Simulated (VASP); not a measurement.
# Ta2O5 (C2/c) in VASP: further runs

Ta2O5 is run at these levels: PBEsol; tasks: single point.

Program: VASP 6.6.1. These are calculated values, not measurements. Logs are shortened: lines on timing, memory, paths and dates and some standing lists are left out, and cuts for length are marked.

## 1. The cell of the first run

The structure is monoclinic, space group C2/c (No. 15). Conventional cell: a = 13.055 Å, b = 5.048 Å, c = 5.702 Å, α = 90.00°, β = 101.28°, γ = 90.00°. Ta (site symmetry 1) has 6 O at 1.84 to 2.22 Å within 2.4 Å. O (site symmetry 2) has 2 Ta at 1.93 Å within 2.6 Å. Within 2.4 Å of O (site symmetry 1) lie 2 Ta at 1.84 to 2.03 Å. O (site symmetry 1) has 3 Ta at 2.01 to 2.22 Å and 11 O at 2.62 to 3.10 Å within 3.1 Å.

## 2. Single point, PBEsol (13.16 Å³/atom)

The input, INCAR:

```
  PREC = Accurate
  ENCUT = 520
  EDIFF = 1E-6
  ISMEAR = 0
  SIGMA = 0.02
  LREAL = False
  LASPH = True
  NELM = 60
  ALGO = Normal
  ISIF = 2
  LWAVE = False
  LCHARG = True
  GGA = PS
  LELF = True
  LVHAR = True
  NBANDS = 65
```

The input, KPOINTS:

```
Automatic mesh
0
Gamma
  6 6 4
```

The input, POSCAR:

```
Ta2O5
1.0
    6.5256336535     -2.5239378644      0.1629705331
    6.5256336535      2.5239378644      0.1629705331
   -1.2547580115      0.0000000000      5.5619475775
Ta O
4 10
Direct
    0.8931103281      0.3945234293      0.2758329132
    0.6054765707      0.1068896719      0.2241670868
    0.1068896719      0.6054765707      0.7241670868
    0.3945234293      0.8931103281      0.7758329132
    0.8569400178      0.1430599822      0.2500000000
    0.1430599822      0.8569400178      0.7500000000
    0.3428669946      0.4173796296      0.9915674996
    0.5826203704      0.6571330054      0.5084325004
    0.6571330054      0.5826203704      0.0084325004
    0.4173796296      0.3428669946      0.4915674996
    0.8566701548      0.7375457787      0.3728248850
    0.2624542213      0.1433298452      0.1271751150
    0.1433298452      0.2624542213      0.6271751150
    0.7375457787      0.8566701548      0.8728248850
```

Potentials or basis: VASP PAW PBE potentials, release 64 (Ta_pv, O).

Started as:

```sh
$ cat potpaw_PBE.64/Ta_pv/POTCAR potpaw_PBE.64/O/POTCAR > POTCAR
$ mpirun -np 1 vasp_std > vasp.out
```

OUTCAR:

```text
PREC = Accurate
   ENCUT = 520
   EDIFF = 1E-6
   ISMEAR = 0
   LREAL = False
   LASPH = True
   NELM = 60
   ISIF = 2
   GGA = PS

 ion  position               nearest neighbor table
   1  0.893  0.395  0.276-   9 1.84   5 1.93  12 2.01   8 2.03  11 2.19  13 2.22   3 3.38
   2  0.605  0.107  0.224-  10 1.84   5 1.93  11 2.01   7 2.03  12 2.19  14 2.22   4 3.38
   3  0.107  0.605  0.724-   7 1.84   6 1.93  14 2.01  10 2.03  13 2.19  11 2.22   1 3.38
   4  0.395  0.893  0.776-   8 1.84   6 1.93  13 2.01   9 2.03  14 2.19  12 2.22   2 3.38
   5  0.857  0.143  0.250-   1 1.93   2 1.93
   6  0.143  0.857  0.750-   3 1.93   4 1.93
   7  0.343  0.417  0.992-   3 1.84   2 2.03
   8  0.583  0.657  0.508-   4 1.84   1 2.03
   9  0.657  0.583  0.008-   1 1.84   4 2.03
  10  0.417  0.343  0.492-   2 1.84   3 2.03
  11  0.857  0.738  0.373-   2 2.01   1 2.19   3 2.22
  12  0.262  0.143  0.127-   1 2.01   2 2.19   4 2.22
  13  0.143  0.262  0.627-   4 2.01   3 2.19   1 2.22
  14  0.738  0.857  0.873-   3 2.01   4 2.19   2 2.22

  LATTYP: Found a base centered monoclinic cell.
 ALAT       =    13.0553366827
 B/A-ratio  =     0.3866522826
 C/A-ratio  =     0.4367352649
 COS(beta)  =    -0.1956436841

  Lattice vectors:

 A1 = (   6.5256336535,  -2.5239378644,   0.1629705331)
 A2 = (   6.5256336535,   2.5239378644,   0.1629705331)
 A3 = (  -1.2547580115,   0.0000000000,   5.5619475775)

Analysis of symmetry for initial positions (statically):
=====================================================================
 Subroutine PRICEL returns:
 Original cell was already a primitive cell.

 Routine SETGRP: Setting up the symmetry group for a
 base centered monoclinic supercell.

 Subroutine GETGRP returns: Found  4 space group operations
 (whereof  2 operations were pure point group operations)
 out of a pool of  4 trial point group operations.

The static configuration has the point symmetry S_2 .
 The point group associated with its full space group is C_2h.

Analysis of symmetry for dynamics (positions and initial velocities):
=====================================================================
 Subroutine PRICEL returns:
 Original cell was already a primitive cell.

 Routine SETGRP: Setting up the symmetry group for a
 base centered monoclinic supercell.

 Subroutine GETGRP returns: Found  4 space group operations
 (whereof  2 operations were pure point group operations)
 out of a pool of  4 trial point group operations.

The dynamic configuration has the point symmetry S_2 .
 The point group associated with its full space group is C_2h.

 Subroutine INISYM returns: Found  4 space group operations
 (whereof  2 operations are pure point group operations),
 and found     1 'primitive' translations

----------------------------------------------------------------------------------------

                                     Primitive cell

  volume of cell :     184.2461

  direct lattice vectors                    reciprocal lattice vectors
     6.525633653 -2.523937864  0.162970533     0.076191645 -0.198103134  0.017188597
     6.525633653  2.523937864  0.162970533     0.076191645  0.198103134  0.017188597
    -1.254758012  0.000000000  5.561947577    -0.004464980  0.000000000  0.178785851

  length of vectors
     6.998622459  6.998622459  5.701725925     0.212944749  0.212944749  0.178841596

  position of ions in fractional coordinates (direct lattice)
     0.893110328  0.394523429  0.275832913
     0.605476571  0.106889672  0.224167087
     0.106889672  0.605476571  0.724167087
     0.394523429  0.893110328  0.775832913
     0.856940018  0.143059982  0.250000000
     0.143059982  0.856940018  0.750000000
     0.342866995  0.417379630  0.991567500
     0.582620370  0.657133005  0.508432500
     0.657133005  0.582620370  0.008432500
     0.417379630  0.342866995  0.491567500
     0.856670155  0.737545779  0.372824885
     0.262454221  0.143329845  0.127175115
     0.143329845  0.262454221  0.627175115
     0.737545779  0.856670155  0.872824885

  ion indices of the primitive-cell ions
[... 50 lines left out ...]
     AMIX_MAG =   1.60;   BMIX_MAG =  1.00
  volume/ion in A,a.u.               =      13.16        88.81
  Fermi-wavevector in a.u.,A,eV,Ry     =   1.352965  2.556733 24.905657  1.830514
  Thomas-Fermi vector in A             =   2.480260
   LORBIT       =      0    0 simple, 1 ext, 2 COOP (PROOUT), +10 PAW based schemes
   GGA     = PS    functional components
   LHFCALC =     F    Hartree Fock is set to
   AEXX    =    0.0000 exact exchange contribution
   IVDW    =     0    specifies the selected vdW correction
   LEPSILON=     F    determine dielectric tensor
   LRPA    =     F    only Hartree local field effects (RPA)
 non-spin polarized calculation
 Gauss-broadening in eV      SIGMA  =   0.02
  energy-cutoff  :      520.00
  volume of cell :      184.25
 maximum number of plane-waves:      4994
 NGX is ok and might be reduce to    54
   NGX = 27   NGY = 27   NGZ = 21

 number of electron     104.0000006 magnetization

 Free energy of the ion-electron system (eV)
  ---------------------------------------------------
  ext. energy  EPLUGINS =         0.00000000
  ---------------------------------------------------
  free energy    TOTEN  =      -141.84752241 eV

  energy without entropy =     -141.84752241  energy(sigma->0) =     -141.84752241

 E-fermi :   1.2014     XC(G=0): -10.6271

 val. band max:        1.0674850976   @ k =   0.0000   0.0000   0.0000
 cond. band min:       3.8492784768   @ k =  -0.3333   0.5000   0.2500
 fundamental gap:      2.7817933792
 Fermi energy:         1.2014077590

 k-point     1 :       0.0000    0.0000    0.0000
  band No.  band energies     occupation
      1     -33.2934      2.00000
      2     -33.2862      2.00000
      3     -33.2381      2.00000
      4     -33.2377      2.00000
      5     -33.2007      2.00000
      6     -33.1941      2.00000
[... 1597 lines left out ...]
     63       6.7488      0.00000
     64       6.8594      0.00000

 [... further k-points ...]

 [bands above 64 left out]

------------------------ aborting loop because EDIFF is reached ----------------------------------------

  FORCE on cell =-STRESS in cart. coord.  units (eV):
  Direction    XX          YY          ZZ          XY          YZ          ZX
  --------------------------------------------------------------------------------------
  -------------------------------------------------------------------------------------
  Total      -11.3287887    -11.1572650    -10.9081034      0.0000000      0.0000000      0.0327601
  in kB      -98.5135255    -97.0219796    -94.8553064      0.0000000      0.0000000      0.2848768
  external PRESSURE =     -96.7969371 kB  Pullay stress =       0.0000000 kB

 VOLUME and BASIS-vectors are now :
 -----------------------------------------------------------------------------
  energy-cutoff  :      520.00
  volume of cell :      184.25
      direct lattice vectors                 reciprocal lattice vectors
     6.525633653 -2.523937864  0.162970533     0.076191645 -0.198103134  0.017188597
     6.525633653  2.523937864  0.162970533     0.076191645  0.198103134  0.017188597
    -1.254758012  0.000000000  5.561947577    -0.004464980  0.000000000  0.178785851

 POSITION                                       TOTAL-FORCE (eV/Angst)
 -----------------------------------------------------------------------------------
      8.05652     -1.25840      1.74401         0.061230     -0.071503      0.132985
      4.36737     -1.25840      1.36290        -0.061230     -0.071503     -0.132985
      3.73999      1.25840      4.14387        -0.061230      0.071503     -0.132985
      7.42914      1.25840      4.52499         0.061230      0.071503      0.132985
      6.21194     -1.80179      1.55346         0.000000     -0.048210     -0.000000
      5.58457      1.80179      4.33443         0.000000      0.048210     -0.000000
      3.71691      0.18807      5.63894         0.011786     -0.072336      0.119395
      7.45222      0.18807      3.02992        -0.011786     -0.072336     -0.119395
      8.07960     -0.18807      0.24894        -0.011786      0.072336     -0.119395
      4.34429     -0.18807      2.85797         0.011786      0.072336      0.119395
      9.93546     -0.30066      2.33344        -0.016324     -0.029947      0.014261
      2.48842     -0.30066      0.77347         0.016324     -0.029947     -0.014261
      1.86105      0.30066      3.55445         0.016324      0.029947     -0.014261
      9.30809      0.30066      5.11442        -0.016324      0.029947      0.014261
 -----------------------------------------------------------------------------------
    total drift:                                0.000000     -0.000000     -0.000000

  FREE ENERGIE OF THE ION-ELECTRON SYSTEM (eV)
  ---------------------------------------------------
  free  energy   TOTEN  =      -141.8475224145 eV

  energy  without entropy=     -141.8475224145  energy(sigma->0) =     -141.84752241
```

Wall time 22 min (1 thread of Intel Xeon 8259CL, shared host); peak memory 0.6 GiB.

What came out:

| Quantity | Value |
| --- | --- |
| Free energy | -141.8475 eV |
| Pressure | -9.7 GPa |
| Largest force | 0.163 eV/Å |
| Band gap on the k mesh | 2.78 eV (least direct gap 2.95 eV) |

Forces on the atoms (eV/Å):
```
Ta   0.061 -0.072  0.133
Ta  -0.061 -0.072 -0.133
Ta  -0.061  0.072 -0.133
Ta   0.061  0.072  0.133
O    0.000 -0.048  0.000
O    0.000  0.048  0.000
O    0.012 -0.072  0.119
O   -0.012 -0.072 -0.119
O   -0.012  0.072 -0.119
O    0.012  0.072  0.119
O   -0.016 -0.030  0.014
O    0.016 -0.030 -0.014
O    0.016  0.030 -0.014
O   -0.016  0.030  0.014
```

Stress tensor (GPa, compression positive):
```
-9.85  0.00  0.03
 0.00 -9.70  0.00
 0.03  0.00 -9.49
```

Levels at points of the mesh, in eV from the valence-band top:
| k point | band 49 | band 50 | band 51 | band 52 | band 53 | band 54 | band 55 | band 56 |
| --- | --- | --- | --- | --- | --- | --- | --- | --- |
| (0.00, 0.00, 0.00) | -0.71 | -0.65 | -0.41 | 0.00 | 3.03 | 3.28 | 3.74 | 3.82 |
| (0.50, 0.00, 0.00) | -0.70 | -0.62 | -0.49 | -0.42 | 2.87 | 3.38 | 3.50 | 3.95 |
| (0.50, 0.50, 0.00) | -0.67 | -0.53 | -0.39 | -0.09 | 2.97 | 3.14 | 3.26 | 3.71 |
| (0.00, 0.00, 0.50) | -0.64 | -0.64 | -0.26 | -0.26 | 3.46 | 3.46 | 3.88 | 3.88 |
| (0.50, 0.00, 0.50) | -1.08 | -0.82 | -0.59 | -0.46 | 3.20 | 3.47 | 3.70 | 3.98 |
| (0.50, 0.50, 0.50) | -0.57 | -0.57 | -0.32 | -0.32 | 2.88 | 2.88 | 4.25 | 4.25 |

Caveat: the cell stands under tension; the PAW data sets were made with another functional, which shifts forces and pressure a little; spin-orbit coupling is left out, which moves the levels of the heavy elements. A k mesh can miss the band edges.

## 3. Single point, PBEsol (12.68 Å³/atom)

This run uses another cell than the first one, of 12.68 Å³/atom.

The input, INCAR:

```
SYSTEM = Ta2O5
PREC     = Accurate       ! precision mode
ENCUT    = 520            ! plane-wave cutoff, eV
EDIFF    = 1E-6           ! SCF threshold, eV
ISMEAR   = 0              ! smearing method
SIGMA    = 0.02           ! smearing width, eV
LREAL    = .FALSE.        ! projectors in reciprocal space
LASPH    = .TRUE.         ! aspherical terms in the spheres
NELM     = 80             ! most SCF steps
ALGO     = Normal         ! electronic algorithm
ISIF     = 2              ! what is computed and relaxed
LWAVE    = .FALSE.        ! write WAVECAR
LCHARG   = .FALSE.        ! write CHGCAR
GGA      = PS             ! functional
NBANDS   = 65             ! bands
```

The input, KPOINTS:

```
Automatic mesh
0
G
  6 6 4
  0 0 0
```

The input, POSCAR:

```
Ta2O5
1.0
    6.4834829112     -2.4885054096      0.1213476419
    6.4834829112      2.4885054096      0.1213476419
   -1.2800382891      0.0000000000      5.4782175524
Ta O
4 10
Direct
    0.8944364026      0.3908578287      0.2743108340
    0.6091421713      0.1055635974      0.2256891660
    0.1055635974      0.6091421713      0.7256891660
    0.3908578287      0.8944364026      0.7743108340
    0.8727341906      0.1272658094      0.2500000000
    0.1272658094      0.8727341906      0.7500000000
    0.3407132809      0.4264178836      1.0019513872
    0.5735821164      0.6592867191      0.4980486128
    0.6592867191      0.5735821164     -0.0019513872
    0.4264178836      0.3407132809      0.5019513872
    0.8603353148      0.7320758393      0.3727746700
    0.2679241607      0.1396646852      0.1272253300
    0.1396646852      0.2679241607      0.6272253300
    0.7320758393      0.8603353148      0.8727746700
```

Potentials or basis: VASP PAW PBE potentials, release 64 (Ta_pv, O).

Started as:

```sh
$ cat potpaw_PBE.64/Ta_pv/POTCAR potpaw_PBE.64/O/POTCAR > POTCAR
$ mpirun -np 1 vasp_std > vasp.out
```

Run time: 7.9 min. Hardware: 1 thread of Intel Xeon 6975P-C (Granite Rapids), shared host; peak memory 0.57 GiB.

The run converged. Its results:

| Item | Value |
| --- | --- |
| Free energy | -142.1882 eV |
| Pressure | -5.7 GPa |
| Largest force | 0.149 eV/Å |
| Band gap on the k mesh | 2.93 eV (least direct gap 3.07 eV) |

Forces in eV/Å, atoms in the order of the input:
```
Ta   0.068 -0.065  0.115
Ta  -0.068 -0.065 -0.115
Ta  -0.068  0.065 -0.115
Ta   0.068  0.065  0.115
O    0.000 -0.057  0.000
O    0.000  0.057  0.000
O    0.019 -0.058  0.105
O   -0.019 -0.058 -0.105
O   -0.019  0.058 -0.105
O    0.019  0.058  0.105
O   -0.018 -0.031  0.012
O    0.018 -0.031 -0.012
O    0.018  0.031 -0.012
O   -0.018  0.031  0.012
```

Stress tensor (GPa, compression positive):
```
-5.89  0.00  0.01
 0.00 -5.77  0.00
 0.01  0.00 -5.57
```

Levels at points of the mesh, in eV from the valence-band top:
| k point | band 50 | band 51 | band 52 | band 53 | band 54 | band 55 |
| --- | --- | --- | --- | --- | --- | --- |
| (0.00, 0.00, 0.00) | -0.59 | -0.39 | 0.00 | 3.23 | 3.30 | 3.88 |
| (0.50, 0.00, 0.00) | -0.57 | -0.46 | -0.38 | 2.99 | 3.51 | 3.62 |
| (0.50, 0.50, 0.00) | -0.49 | -0.35 | -0.07 | 3.13 | 3.23 | 3.29 |
| (0.00, 0.00, 0.50) | -0.64 | -0.27 | -0.27 | 3.55 | 3.55 | 4.00 |
| (0.50, 0.00, 0.50) | -0.79 | -0.59 | -0.47 | 3.34 | 3.64 | 3.68 |
| (0.50, 0.50, 0.50) | -0.51 | -0.31 | -0.31 | 3.05 | 3.05 | 4.37 |

Caveat: the cell stands under tension; the PAW data sets were made with another functional, which shifts forces and pressure a little; spin-orbit coupling is left out, which moves the levels of the heavy elements.

## 4. Single point, PBEsol (12.32 Å³/atom)

This run uses another cell than the first one, of 12.32 Å³/atom.

The input, INCAR:

```
  PREC = Accurate
  ENCUT = 520
  EDIFF = 1E-7
  ISMEAR = 0
  SIGMA = 0.02
  LREAL = False
  LASPH = True
  NELM = 60
  ALGO = Normal
  ISIF = 2
  LWAVE = False
  LCHARG = False
  GGA = PS
  NBANDS = 65
```

The input, KPOINTS:

```
regular mesh
0
Gamma
  6 6 4
```

The input, POSCAR:

```
Ta2O5
1.0
    6.4473951539     -2.4611158064      0.0788488625
    6.4473951539      2.4611158064      0.0788488625
   -1.3077372719      0.0000000000      5.4202191722
Ta O
4 10
Direct
    0.8949421776      0.3883855226      0.2714815231
    0.6116144774      0.1050578224      0.2285184769
    0.1050578224      0.6116144774      0.7285184769
    0.3883855226      0.8949421776      0.7714815231
    0.8848017812      0.1151982188      0.2500000000
    0.1151982188      0.8848017812      0.7500000000
    0.3385735403      0.4341921775      1.0116299826
    0.5658078225      0.6614264597      0.4883700174
    0.6614264597      0.5658078225     -0.0116299826
    0.4341921775      0.3385735403      0.5116299826
    0.8630133189      0.7279734000      0.3724340134
    0.2720266000      0.1369866811      0.1275659866
    0.1369866811      0.2720266000      0.6275659866
    0.7279734000      0.8630133189      0.8724340134
```

Started as:

```sh
$ cat potpaw_PBE.64/Ta_pv/POTCAR potpaw_PBE.64/O/POTCAR > POTCAR
$ mpirun -np 1 vasp_std > vasp.out
```

It took 14 min on 1 thread of Intel Xeon Platinum 8259CL at 2.50GHz (Skylake/Cascade Lake), shared host; peak memory 0.58 GiB.

The run converged. Its results:

```yaml
Free_energy: -142.3301 eV
Pressure: -2.5 GPa
Largest_force: 0.150 eV/Å
Band_gap_on_the_k_mesh: 3.05 eV (least direct gap 3.19 eV)
```

Forces on the atoms (eV/Å):
```
Ta   0.075 -0.064  0.114
Ta  -0.075 -0.064 -0.114
Ta  -0.075  0.064 -0.114
Ta   0.075  0.064  0.114
O    0.000 -0.068  0.000
O    0.000  0.068  0.000
O    0.019 -0.059  0.110
O   -0.019 -0.059 -0.110
O   -0.019  0.059 -0.110
O    0.019  0.059  0.110
O   -0.015 -0.027  0.008
O    0.015 -0.027 -0.008
O    0.015  0.027 -0.008
O   -0.015  0.027  0.008
```

Stress tensor (GPa, compression positive):
```
-2.58  0.00  0.05
 0.00 -2.55  0.00
 0.05  0.00 -2.33
```

Levels at points of the mesh, in eV from the valence-band top:
```tsv
k point	band 48	band 49	band 50	band 51	band 52	band 53	band 54	band 55	band 56	band 57
(0.00, 0.00, 0.00)	-0.73	-0.71	-0.55	-0.38	0.00	3.35	3.40	4.00	4.01	4.27
(0.50, 0.00, 0.00)	-0.76	-0.54	-0.52	-0.41	-0.34	3.09	3.64	3.71	4.12	4.24
(0.50, 0.50, 0.00)	-0.77	-0.58	-0.44	-0.32	-0.06	3.26	3.32	3.35	4.03	4.07
(0.00, 0.00, 0.50)	-0.72	-0.61	-0.61	-0.28	-0.28	3.65	3.65	4.10	4.10	4.72
(0.50, 0.00, 0.50)	-1.10	-1.09	-0.76	-0.57	-0.47	3.46	3.67	3.79	4.24	4.51
(0.50, 0.50, 0.50)	-0.91	-0.47	-0.47	-0.29	-0.29	3.20	3.20	4.46	4.46	4.65
```

Caveat: the PAW data sets were made with another functional, which shifts forces and pressure a little; spin-orbit coupling is left out, which moves the levels of the heavy elements. A k mesh can miss the band edges.

## 5. Overview

```tsv
cell	gap on the mesh (eV)	pressure (GPa)	largest force (eV/Å)
a = 6.999, b = 6.999, c = 5.702 Å, angles 100.5, 100.5, 42.3°, 14 atoms, atomic positions A	2.78	-9.7	0.16
a = 6.946, b = 6.946, c = 5.626 Å, angles 101.3, 101.3, 42.0°, 14 atoms, atomic positions B	2.93	-5.7	0.15
a = 6.902, b = 6.902, c = 5.576 Å, angles 102.0, 102.0, 41.8°, 14 atoms, atomic positions C	3.05	-2.5	0.15
```

Alike in all rows: task single point; level PBEsol; potentials or basis VASP PAW PBE potentials, release 64 (Ta_pv, O); no spin polarisation; k mesh 6 × 6 × 4; cutoff (eV) 520; smearing gaussian 0.02 eV.

Caveats: the PAW data sets were made with another functional, which shifts forces and pressure a little; spin-orbit coupling is left out, which moves the levels of the heavy elements; the cell stands under tension (at least some runs).

Total energies depend on the potentials used, so only differences within one code and one set of settings carry meaning.
